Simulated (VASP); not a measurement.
# YbGe2Pd2 (I4/mmm) in VASP: single point with r2SCAN

Aim: the single point of YbGe2Pd2 with r2SCAN.

Everything below comes from runs of VASP 6.6.1. Logs are shortened: lines on timing, memory, paths and dates and some standing lists are left out, and cuts for length are marked.

## Step 1: The cell of the first run

The structure is tetragonal, space group I4/mmm (No. 139). The conventional cell has a = 4.254 Å, b = 4.254 Å, c = 9.932 Å, α = 90.00°, β = 90.00°, γ = 90.00°. Within 4.3 Å of Yb (site symmetry 4/mmm) lie 10 Ge at 3.25 to 3.72 Å and 8 Pd at 3.27 Å and 4 Yb at 4.25 Å. Ge (site symmetry 4mm) has 4 Pd at 2.46 Å and 1 Ge at 2.48 Å and 4 Yb at 3.25 Å within 3.3 Å. Pd (site symmetry -4m2) has 4 Ge at 2.46 Å and 4 Pd at 3.01 Å and 4 Yb at 3.27 Å within 3.3 Å.

## Step 2: Single point, r2SCAN

File POSCAR:

```
YbGe2Pd2
1.0
    0.0000000000      4.2543710000      0.0000000000
    4.2543710000      0.0000000000      0.0000000000
    2.1271850000      2.1271850000     -4.9657990000
Yb Ge Pd
1 2 2
Direct
    0.0000000000      0.0000000000      0.0000000000
    0.3750000000      0.3750000000      0.2500000000
    0.6250000000      0.6250000000      0.7500000000
    0.7500000000      0.2500000000      0.5000000000
    0.2500000000      0.7500000000      0.5000000000
```

File INCAR.step1:

```
ALGO = Normal ; EDIFF = 1E-5
ENCUT = 800 ; GGA = PE
GGA_COMPAT = False ; ISMEAR = -1
LASPH = True ; LCHARG = False
LMAXMIX = 6 ; LREAL = False
LWAVE = True ; NBANDS = 44
NELM = 200 ; PREC = Accurate
SIGMA = 0.0914
```

File INCAR.step2:

```
ALGO = Normal ; EDIFF = 1E-6
ENCUT = 800 ; GGA_COMPAT = False
ISIF = 2 ; ISMEAR = -1
ISTART = 1 ; LASPH = True
LCHARG = False ; LMAXMIX = 6
LMIXTAU = True ; LREAL = False
LWAVE = False ; METAGGA = R2SCAN
NBANDS = 44 ; NELM = 200
PREC = Accurate ; SIGMA = 0.0914
```

File KPOINTS:

```
k-points
0
Gamma
  6 6 6
```

Potentials or basis: VASP PAW PBE potentials, release 64 (Yb, Ge_d, Pd).

Started as:

```
$ cat potpaw_PBE.64/Yb/POTCAR potpaw_PBE.64/Ge_d/POTCAR potpaw_PBE.64/Pd/POTCAR > POTCAR
$ cp INCAR.step1 INCAR
$ mpirun -np 1 vasp_std > vasp.out
$ cp INCAR.step2 INCAR
$ mpirun -np 1 vasp_std > vasp.out
```

OUTCAR:

```text
EDIFF = 1E-6
   ENCUT = 800
   ISIF = 2
   ISMEAR = -1
   ISTART = 1
   LASPH = True
   LREAL = False
   METAGGA = R2SCAN
   NELM = 200
   PREC = Accurate

 ion  position               nearest neighbor table
   1  0.000  0.000  0.000-   2 3.25   3 3.25   3 3.25   3 3.25   2 3.25   2 3.25   3 3.25   2 3.25
                             5 3.27   4 3.27   5 3.27   4 3.27   4 3.27   5 3.27   5 3.27   4 3.27
   2  0.375  0.375  0.250-   4 2.46   5 2.46   5 2.46   4 2.46   3 2.48   1 3.25   1 3.25   1 3.25
                             1 3.25
   3  0.625  0.625  0.750-   4 2.46   5 2.46   5 2.46   4 2.46   2 2.48   1 3.25   1 3.25   1 3.25
                             1 3.25
   4  0.750  0.250  0.500-   2 2.46   3 2.46   2 2.46   3 2.46   5 3.01   5 3.01   5 3.01   5 3.01
                             1 3.27   1 3.27   1 3.27   1 3.27
   5  0.250  0.750  0.500-   2 2.46   3 2.46   2 2.46   3 2.46   4 3.01   4 3.01   4 3.01   4 3.01
                             1 3.27   1 3.27   1 3.27   1 3.27

  LATTYP: Found a body centered tetragonal cell.
 ALAT       =     4.2543710000
 C/A-ratio  =     2.3344456795

  Lattice vectors:

 A1 = (  -2.1271850000,   2.1271860000,   4.9657990000)
 A2 = (   2.1271860000,  -2.1271850000,   4.9657990000)
 A3 = (   2.1271850000,   2.1271850000,  -4.9657990000)

Analysis of symmetry for initial positions (statically):
=====================================================================
 Subroutine PRICEL returns:
 Original cell was already a primitive cell.

 Routine SETGRP: Setting up the symmetry group for a
 body centered tetragonal supercell.

 Subroutine GETGRP returns: Found 16 space group operations
 (whereof 16 operations were pure point group operations)
 out of a pool of 16 trial point group operations.

The static configuration has the point symmetry D_4h.

Analysis of symmetry for dynamics (positions and initial velocities):
=====================================================================
 Subroutine PRICEL returns:
 Original cell was already a primitive cell.

 Routine SETGRP: Setting up the symmetry group for a
 body centered tetragonal supercell.

 Subroutine GETGRP returns: Found 16 space group operations
 (whereof 16 operations were pure point group operations)
 out of a pool of 16 trial point group operations.

The dynamic configuration has the point symmetry D_4h.

 Subroutine INISYM returns: Found 16 space group operations
 (whereof 16 operations are pure point group operations),
 and found     1 'primitive' translations

----------------------------------------------------------------------------------------

                                     Primitive cell

  volume of cell :      89.8793

  direct lattice vectors                    reciprocal lattice vectors
     0.000000000  4.254371000  0.000000000     0.000000000  0.235052373  0.100688707
     4.254371000  0.000000000  0.000000000     0.235052373  0.000000000  0.100688707
     2.127185000  2.127185000 -4.965799000     0.000000000  0.000000000 -0.201377462

  length of vectors
     4.254371000  4.254371000  5.805944519     0.255710449  0.255710449  0.201377462

  position of ions in fractional coordinates (direct lattice)
     0.000000000  0.000000000  0.000000000
     0.375000000  0.375000000  0.250000000
     0.625000000  0.625000000  0.750000000
     0.750000000  0.250000000  0.500000000
     0.250000000  0.750000000  0.500000000

  ion indices of the primitive-cell ions
   primitive index   ion index
                 1           1
                 2           2
                 3           3
                 4           4
                 5           5

----------------------------------------------------------------------------------------

 KPOINTS: k-points

Automatic generation of k-mesh.
 Grid dimensions read from file:
 generate k-points for:    6    6    6

 Generating k-lattice:

  Cartesian coordinates                     Fractional coordinates (reciprocal lattice)
     0.000000000  0.039175396  0.016781451     0.166666667  0.000000000  0.000000000
     0.039175396  0.000000000  0.016781451     0.000000000  0.166666667  0.000000000
     0.000000000  0.000000000 -0.033562910     0.000000000  0.000000000  0.166666667

  Length of vectors
     0.042618408  0.042618408  0.033562910

  Shift w.r.t. Gamma in fractional coordinates (k-lattice)
     0.000000000  0.000000000  0.000000000

 Subroutine IBZKPT returns following result:
 ===========================================

 Found     30 irreducible k-points:

 Following reciprocal coordinates:
            Coordinates               Weight
  0.000000  0.000000  0.000000      1.000000
  0.166667  0.000000 -0.000000      8.000000
  0.333333  0.000000  0.000000      8.000000
  0.500000  0.000000  0.000000      4.000000
  0.166667  0.166667 -0.000000      8.000000
  0.333333  0.166667  0.000000     16.000000
[... 16 lines left out ...]
 -0.333333 -0.333333  0.166667      4.000000
 -0.166667 -0.333333  0.166667     16.000000
 [... further k-points ...]
   k-points           NKPTS =     30   k-points in BZ     NKDIM =     30   number of bands    NBANDS=     44
   number of dos      NEDOS =    301   number of ions     NIONS =      5
   total plane-waves  NPLWV =  86400
   dimension x,y,z NGX =    40 NGY =   40 NGZ =   54
   dimension x,y,z NGXF=    80 NGYF=   80 NGZF=  108
   ions per type =               1   2   2
   NGX,Y,Z   is equivalent  to a cutoff of  15.63, 15.63, 15.46 a.u.
   NGXF,Y,Z  is equivalent  to a cutoff of  31.26, 31.26, 30.92 a.u.
 SYSTEM =  unknown system
   PREC   = accura    normal or accurate (medium, high low for compatibility)
   ISTART =      1    job   : 0-new  1-cont  2-samecut
   ICHARG =      0    charge: 1-file 2-atom 10-const
   ISPIN  =      1    spin polarized calculation?
   LNONCOLLINEAR =      F non collinear calculations
   LSORBIT =      F    spin-orbit coupling
   LASPH  =      T    aspherical Exc in radial PAW
   ENCUT  =  800.0 eV  58.80 Ry    7.67 a.u.   9.81  9.81 13.39*2*pi/ulx,y,z
   NELM   =    200;   NELMIN=  2; NELMDL=  0     # of ELM steps
   EDIFF  = 0.1E-05   stopping-criterion for ELM
   LREAL  =      F    real-space projection
[... 7 lines left out ...]
   TEBEG  =    0.0;   TEEND  =   0.0 temperature during run
   PSTRESS=    0.0 pullay stress
   NELECT =      72.0000    total number of electrons
   NUPDOWN=      -1.0000    fix difference up-down
   EMIN   =  10.00;   EMAX   =-10.00  energy-range for DOS
   EFERMI =   0.00;   METHOD = LEGACY
   ISMEAR =    -1;   SIGMA  =   0.09  broadening in eV -4-tet -1-fermi 0-gaus
   EFERMI_NEDOS =   21; number of points for ismear=-14 and -15
   IALGO  =     38    algorithm
   IMIX   =      4    mixing-type and parameters
     AMIX     =   0.40;   BMIX     =  1.00
     AMIX_MAG =   1.60;   BMIX_MAG =  1.00
  volume/ion in A,a.u.               =      17.98       121.31
  Fermi-wavevector in a.u.,A,eV,Ry     =   1.520427  2.873191 31.452584  2.311700
  Thomas-Fermi vector in A             =   2.629279
   LORBIT       =      0    0 simple, 1 ext, 2 COOP (PROOUT), +10 PAW based schemes
   METAGGA = R2SCAN    functional components
   LHFCALC =     F    Hartree Fock is set to
   AEXX    =    0.0000 exact exchange contribution
   IVDW    =     0    specifies the selected vdW correction
   LEPSILON=     F    determine dielectric tensor
   LRPA    =     F    only Hartree local field effects (RPA)
 non-spin polarized calculation
  energy-cutoff  :      800.00
  volume of cell :       89.88
 maximum number of plane-waves:      4658
   NGX = 19   NGY = 19   NGZ = 27

 number of electron      72.0000013 magnetization

 Free energy of the ion-electron system (eV)
  ---------------------------------------------------
  ext. energy  EPLUGINS =         0.00000000
  ---------------------------------------------------
  free energy    TOTEN  =      -113.08505010 eV

  energy without entropy =     -112.94466654  energy(sigma->0) =     -113.01485832

 E-fermi :   7.0212     XC(G=0): -12.9114

 val. band max:        6.9936159986   @ k =  -0.3333   0.0000   0.1667
 cond. band min:       7.0841373435   @ k =  -0.3333   0.1667  -0.0000
 fundamental gap:      0.0905213448
 Fermi energy:         7.0212309115

 k-point     1 :       0.0000    0.0000    0.0000
  band No.  band energies     occupation
      1     -46.2250      2.00000
      2     -18.2861      2.00000
      3     -18.2173      2.00000
      4     -18.2173      2.00000
      5     -18.1413      2.00000
      6     -18.1329      2.00000
[... 36 lines left out ...]
     43      12.3928      0.00000
     44      12.4354      0.00000

 k-point     2 :       0.1667    0.0000   -0.0000
  band No.  band energies     occupation
      1     -46.2248      2.00000
      2     -18.2869      2.00000
      3     -18.2167      2.00000
      4     -18.2159      2.00000
      5     -18.1420      2.00000
      6     -18.1341      2.00000
[... 36 lines left out ...]
     43      12.6451      0.00000
     44      12.9889      0.00000

 k-point     3 :       0.3333    0.0000    0.0000
  band No.  band energies     occupation
      1     -46.2244      2.00000
      2     -18.2884      2.00000
      3     -18.2143      2.00000
      4     -18.2113      2.00000
      5     -18.1523      2.00000
      6     -18.1440      2.00000
[... 36 lines left out ...]
     43      12.9339      0.00000
     44      13.4331      0.00000

 k-point     4 :       0.5000    0.0000    0.0000
  band No.  band energies     occupation
      1     -46.2242      2.00000
      2     -18.2892      2.00000
      3     -18.2123      2.00000
      4     -18.2073      2.00000
      5     -18.1626      2.00000
      6     -18.1456      2.00000
[... 882 lines left out ...]
     43      12.4019      0.00000
     44      12.7230      0.00000

 k-point    23 :      -0.3333   -0.3333    0.1667
  band No.  band energies     occupation
      1     -46.2238      2.00000
      2     -18.2873      2.00000
      3     -18.2297      2.00000
      4     -18.2183      2.00000
      5     -18.1420      2.00000
      6     -18.1377      2.00000
[... 36 lines left out ...]
     43      13.0303      0.00000
     44      13.1732      0.00000

 k-point    24 :      -0.1667   -0.3333    0.1667
  band No.  band energies     occupation
      1     -46.2242      2.00000
      2     -18.2881      2.00000
      3     -18.2226      2.00000
      4     -18.2096      2.00000
      5     -18.1481      2.00000
      6     -18.1442      2.00000
[... 36 lines left out ...]
     43      12.7823      0.00000
     44      13.0107      0.00000

 [... further k-points ...]

------------------------ aborting loop because EDIFF is reached ----------------------------------------

  FORCE on cell =-STRESS in cart. coord.  units (eV):
  Direction    XX          YY          ZZ          XY          YZ          ZX
  --------------------------------------------------------------------------------------
  -------------------------------------------------------------------------------------
  Total        4.7600281      4.7600281      4.6595447      0.0000000      0.0000005      0.0000005
  in kB       84.8516407     84.8516407     83.0604361      0.0000000      0.0000084      0.0000084
  external PRESSURE =      84.2545725 kB  Pullay stress =       0.0000000 kB

 VOLUME and BASIS-vectors are now :
 -----------------------------------------------------------------------------
  energy-cutoff  :      800.00
  volume of cell :       89.88
      direct lattice vectors                 reciprocal lattice vectors
     0.000000000  4.254371000  0.000000000     0.000000000  0.235052373  0.100688707
     4.254371000  0.000000000  0.000000000     0.235052373  0.000000000  0.100688707
     2.127185000  2.127185000 -4.965799000     0.000000000  0.000000000 -0.201377462

 POSITION                                       TOTAL-FORCE (eV/Angst)
 -----------------------------------------------------------------------------------
      0.00000      0.00000      0.00000        -0.000000     -0.000000      0.000000
      2.12719      2.12719     -1.24145         0.000000      0.000000      0.568373
      4.25437      4.25437     -3.72435        -0.000000     -0.000000     -0.568373
      2.12719      4.25437     -2.48290        -0.000000     -0.000000      0.000000
      4.25437      2.12719     -2.48290         0.000000      0.000000     -0.000000
 -----------------------------------------------------------------------------------
    total drift:                               -0.000000      0.000000     -0.000000

  FREE ENERGIE OF THE ION-ELECTRON SYSTEM (eV)
  ---------------------------------------------------
  free  energy   TOTEN  =      -113.0850501015 eV

  energy  without entropy=     -112.9446665353  energy(sigma->0) =     -113.01485832
```

It took 30 min on 1 thread of Oxide Virtual Turin-like, shared host; peak memory 0.45 GiB.

What came out:

```
Free energy            : -113.0851 eV
Pressure               : 8.4 GPa
Largest force          : 0.568 eV/Å
Band gap on the k mesh : zero (bands 36 and 37 overlap by 1.69 eV)
```

Forces on the atoms (eV/Å):
```
Yb   0.000  0.000  0.000
Ge   0.000  0.000  0.568
Ge   0.000  0.000 -0.568
Pd   0.000  0.000  0.000
Pd   0.000  0.000  0.000
```

Stress tensor (GPa, compression positive):
```
8.49 0.00 0.00
0.00 8.49 0.00
0.00 0.00 8.31
```

Caveat: the cell stands under pressure; the PAW data sets were made with another functional, which shifts forces and pressure a little; spin-orbit coupling is left out, which moves the levels of the heavy elements. Spin polarisation is off, so any magnetic state and its effect on volume and gap are missing.

The gap in the log of VASP goes by the Fermi energy; the results here count the filled bands.